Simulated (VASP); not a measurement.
# B4C with r2SCAN: from relaxation to properties, part 6 of 6

Wanted: the relaxed cell of B4C and its properties. Left out of this account: 1 further run (relaxation: it shows nothing beyond the runs told). The start is a computed cell from the Materials Project.

VASP 6.6.1; r2SCAN; plane waves and PAW (B, C).

So far. Step 12 (Volume scan with r2SCAN (run 7)): The pressure falls from -9.25 to -13.31 GPa. The parabola predicted -13.24 GPa, +0.07 GPa off. Step 14 (Fit for r2SCAN): The fitted volume lies +0.07 % from the relaxed one. The atoms bear forces along the scan, since they were held; freeing them would lower the modulus. The relaxed cell has a = 5.634, c = 12.079 Å (conventional setting).

### 15. Independent-particle dielectric function (r2SCAN) (continued)

Parts of OUTCAR (step 15):

```text
   k-points           NKPTS =     32   k-points in BZ     NKDIM =     32   number of bands    NBANDS=    144

   NELECT =      48.0000    total number of electrons

 E-fermi :   5.0890

 k-point     1 :       0.0000    0.0000    0.0000
  band No.  band energies     occupation
    ...
     20       3.0831      2.00000
     21       3.8753      2.00000
     22       3.8753      2.00000
     23       4.8055      2.00000
     24       4.8055      2.00000
     25       7.6703      0.00000
     26       7.6703      0.00000
     27      10.2808      0.00000
     28      11.1142      0.00000
     29      11.1142      0.00000
    ...

  Total        0.0215334      0.0215334      0.0322052      0.0000000      0.0000000      0.0000000
  in kB        0.3117090      0.3117090      0.4661907      0.0000000      0.0000000      0.0000000
  external PRESSURE =       0.3632029 kB  Pullay stress =       0.0000000 kB

 POSITION                                       TOTAL-FORCE (eV/Angst)
 -----------------------------------------------------------------------------------
     -1.40268     -0.80984      7.73579        -0.001854     -0.001070     -0.005744
      0.00000      1.61967      7.73579        -0.000000      0.002141     -0.005744
      1.40268     -0.80984      7.73579         0.001854     -0.001070     -0.005744
      1.40268      0.80984      4.34276         0.001854      0.001070      0.005744
      0.00000     -1.61967      4.34276        -0.000000     -0.002141      0.005744
     -1.40268      0.80984      4.34276        -0.001854      0.001070      0.005744
     -0.91208     -0.52659     10.70308        -0.008067     -0.004658     -0.011639
      0.00000      1.05318     10.70308        -0.000000      0.009315     -0.011639
      0.91208     -0.52659     10.70308         0.008067     -0.004658     -0.011639
      0.91208      0.52659      1.37547         0.008067      0.004658      0.011639
      0.00000     -1.05318      1.37547        -0.000000     -0.009315      0.011639
     -0.91208      0.52659      1.37547        -0.008067      0.004658      0.011639
      0.00000      0.00000      7.36603        -0.000000      0.000000     -0.001363
      0.00000      0.00000      4.71252        -0.000000      0.000000      0.001363
      0.00000      0.00000      6.03928        -0.000000      0.000000     -0.000000
 -----------------------------------------------------------------------------------
    total drift:                               -0.000000      0.000000     -0.000000

  FREE ENERGIE OF THE ION-ELECTRON SYSTEM (eV)
  ---------------------------------------------------
  free  energy   TOTEN  =      -118.6911952184 eV

  energy  without entropy=     -118.6911952184  energy(sigma->0) =     -118.69119522

 plasma frequency squared (from intraband transitions) (eV^2)
  --------------------------------------------------------------------------------------
       0.000       0.000       0.000
       0.000       0.000       0.000
       0.000       0.000       0.000

[... 8 parts as in an earlier step ...]

[... 8 further parts left out ...]
```

These are independent-particle spectra without excitons or local fields, and fine structure depends on the mesh and on CSHIFT.

Numbers from this step:

* bands: 144
* irreducible k-points: 32
* free energy (TOTEN): -118.6912 eV
* Fermi energy: 5.089 eV
* pressure: 0.03632 GPa
* valence top at k: 0.3333, 0, 0
* gap on the k-mesh: 1.822 eV
* least direct gap on the k-mesh: 1.836 eV

The imaginary dielectric function has structure finer than the step of the table below, so its rows give means over 0.5 eV, whole bins alone (the curve runs from 0 to 25.0 eV). Peaks (eV: height): xx 4.25: 5.22, 7.30: 10.7, 9.54: 8.69, 10.57: 8.03; zz 3.79: 11.5, 5.11: 10.1, 6.44: 16.1, 7.30: 11.0, 10.23: 6.40.

Imaginary dielectric function against photon energy; means over each step:

```csv
photon energy (eV),xx,zz
0.5,0.0231,0.0345
1.0,0.0527,0.0772
1.5,0.106,0.145
2.0,0.395,0.338
2.5,1.39,1.52
3.0,3.49,5.13
3.5,4.17,6.99
4.0,4.48,9.33
4.5,4.50,8.37
5.0,3.19,9.59
5.5,3.46,8.66
6.0,5.70,10.9
6.5,6.66,13.8
7.0,8.81,10.2
7.5,10.2,10.0
8.0,8.72,8.77
8.5,7.31,6.62
9.0,7.33,6.37
9.5,8.08,5.22
10.0,7.20,4.99
10.5,7.79,5.35
11.0,7.82,5.56
11.5,7.37,4.75
12.0,5.82,4.04
12.5,4.67,3.53
13.0,3.61,2.78
13.5,3.17,2.27
14.0,2.71,2.38
14.5,2.39,2.08
15.0,2.09,2.02
15.5,1.90,1.98
16.0,1.61,1.74
16.5,1.49,1.62
17.0,1.30,1.62
17.5,1.13,1.73
18.0,1.07,1.67
18.5,1.07,1.40
19.0,0.933,1.15
19.5,0.764,0.805
20.0,0.739,0.711
20.5,0.563,0.578
21.0,0.519,0.543
21.5,0.525,0.503
22.0,0.458,0.414
22.5,0.440,0.374
23.0,0.433,0.332
23.5,0.375,0.329
24.0,0.361,0.351
24.5,0.356,0.427
```

The real dielectric function by photon energy:

```csv
photon energy (eV),xx,zz
0,7.58,9.57
1,7.82,9.92
2,8.98,11.5
3,9.56,13.5
4,8.07,7.82
5,6.97,8.57
6,7.79,7.97
7,7.74,0.0147
8,2.04,-2.16
9,2.14,-1.45
10,1.07,0.0153
11,-0.556,-1.43
12,-2.80,-2.40
13,-2.65,-2.15
14,-2.04,-1.47
15,-1.65,-1.08
16,-1.44,-1.04
17,-1.29,-0.694
18,-0.874,-0.786
19,-0.868,-1.13
20,-0.684,-0.846
21,-0.448,-0.513
22,-0.292,-0.356
23,-0.188,-0.168
24,-0.0598,0.0640
```

The mean of ε2 over directions passes 5 % of its top at 2.18 eV, against a least direct gap of 1.84 eV on this mesh, so the first direct transitions are weak, forbidden or few.

### 16. Independent-particle dielectric function (r2SCAN), try 2

LOPTICS sums transitions from filled to empty bands.

INCAR

```
SYSTEM = B4C
PREC = Accurate
ENCUT = 520
EDIFF = 1E-06
NELM = 100
ISMEAR = 0
SIGMA = 0.05
LREAL = .FALSE.
ALGO = Normal
METAGGA = R2SCAN
LASPH = .TRUE.
NBANDS = 144
LORBIT = 11
LWAVE = .FALSE.
LCHARG = .FALSE.
KPAR = 8
LOPTICS = .TRUE.
NEDOS = 1500
CSHIFT = 0.1
```

POSCAR

```
B4C
1.0
    2.8170499288      1.6264245347      4.0261838723
   -2.8170499288      1.6264245347      4.0261838723
    0.0000000000     -3.2528490694      4.0261838723
B C
12 3
Direct
    0.3085079132      0.8064316762      0.8064316762
    0.8064316762      0.8064316762      0.3085079132
    0.8064316762      0.3085079132      0.8064316762
    0.6914920868      0.1935683238      0.1935683238
    0.1935683238      0.1935683238      0.6914920868
    0.1935683238      0.6914920868      0.1935683238
    0.6702753700      0.9940468588      0.9940468588
    0.9940468588      0.9940468588      0.6702753700
    0.9940468588      0.6702753700      0.9940468588
    0.3297246300      0.0059531412      0.0059531412
    0.0059531412      0.0059531412      0.3297246300
    0.0059531412      0.3297246300      0.0059531412
    0.6098436995      0.6098436995      0.6098436995
    0.3901563005      0.3901563005      0.3901563005
    0.5000000000      0.5000000000      0.5000000000
```

KPOINTS

```
Automatic mesh
0
Gamma
6 6 6
0 0 0
```

The projector-augmented-wave data sets are B and C (PBE family, release 64).

Launch:

```
mpirun -np 8 vasp_std
```

Log:

```text
[... set-up lines as in an earlier step ...]
 entering main loop
       N       E                     dE             d eps       ncg     rms          rms(c)
[... 13 cycles as in an earlier step ...]
   1 F= -.11869120E+03 E0= -.11869120E+03  d E =-.111355E-11
 optical routines
 imaginary and real dielectric function
 direction            1
 direction            2
 direction            3
```

It took 7.7 min on 8 MPI ranks of AMD EPYC 7R43, shared host; peak memory 4.7 GiB; 54 min of CPU time.

Parts of OUTCAR (step 16):

```text
   NELECT =      48.0000    total number of electrons

 E-fermi :   5.0890

[... 21 parts as in an earlier step ...]

[... 2 further parts left out ...]
```

The imaginary dielectric function has structure finer than the step of the table below, so its rows give means over 0.5 eV, whole bins alone (the curve runs from 0 to 25.0 eV). Peaks (eV: height): xx 4.25: 5.22, 7.30: 10.7, 9.54: 8.69, 10.57: 8.03; zz 3.79: 11.5, 5.11: 10.1, 6.44: 16.1, 7.30: 11.0, 10.23: 6.40.

The imaginary dielectric function by photon energy; means over each step:

(Unchanged from step 15.)

Real dielectric function against photon energy:

(Unchanged from step 15.)

The mean of ε2 over directions passes 5 % of its top at 2.18 eV, against a least direct gap of 1.84 eV on this mesh, so the first direct transitions are weak, forbidden or few.

### 17. Outcome

| Quantity | Value |
| --- | --- |
| relaxed volume | 7.379 Å³/atom |
| relaxed conventional cell a, b, c | 5.634, 5.634, 12.079 Å; angles 90.0, 90.0, 120.0° |
| space group after relaxing, within 0.02 Å | R-3m (No. 166) |
| band gap | 1.80 eV, indirect (least direct gap of that run 1.84 eV) |
| gap among the points of the DOS mesh alone, an upper bound | 1.82 eV |
| bulk modulus from the fit | 253 GPa |
| volume from the fit | 7.38 Å³/atom |
| strongest peak of ε2, mean over directions | 7.30 eV |
| ε1 at zero frequency, no local fields, mean | 8.25 |

In words: With r2SCAN, B4C relaxes to 7.379 Å³/atom in space group R-3m (held by the symmetry of the run), has an indirect gap of 1.80 eV and has a bulk modulus of 253 GPa at fixed shape and positions, an upper bound. Bands along the symmetry lines (r2SCAN): On this path the gap is indirect, 1.80 eV, with the valence top between Γ and L and the conduction bottom between L and P. The least direct gap is 1.84 eV. Semilocal functionals usually underestimate gaps. No search among competing phases was made, and a listed structure need not be the one stable at ambient conditions. All values are for a static lattice at zero temperature.

[Lines on the potential files, build, host, timing and source positions are cut from VASP's logs without a mark.]

[Logs are printed without paths, hosts, clocks, repeated set-up lines and the standing remarks that a program may print on its own settings, such as how far it seeks lower states.]

[Hosts, paths, dates, database ids (printed as entryN), source tags and the programs' standing remarks are cut or masked in the printed files.]

[A measured line is paired with the nearest computed mode of its activity, which favours agreement.]

[In band tables of VASP the shares of atoms and orbitals are scaled to a sum of 1 inside the atoms' spheres.]
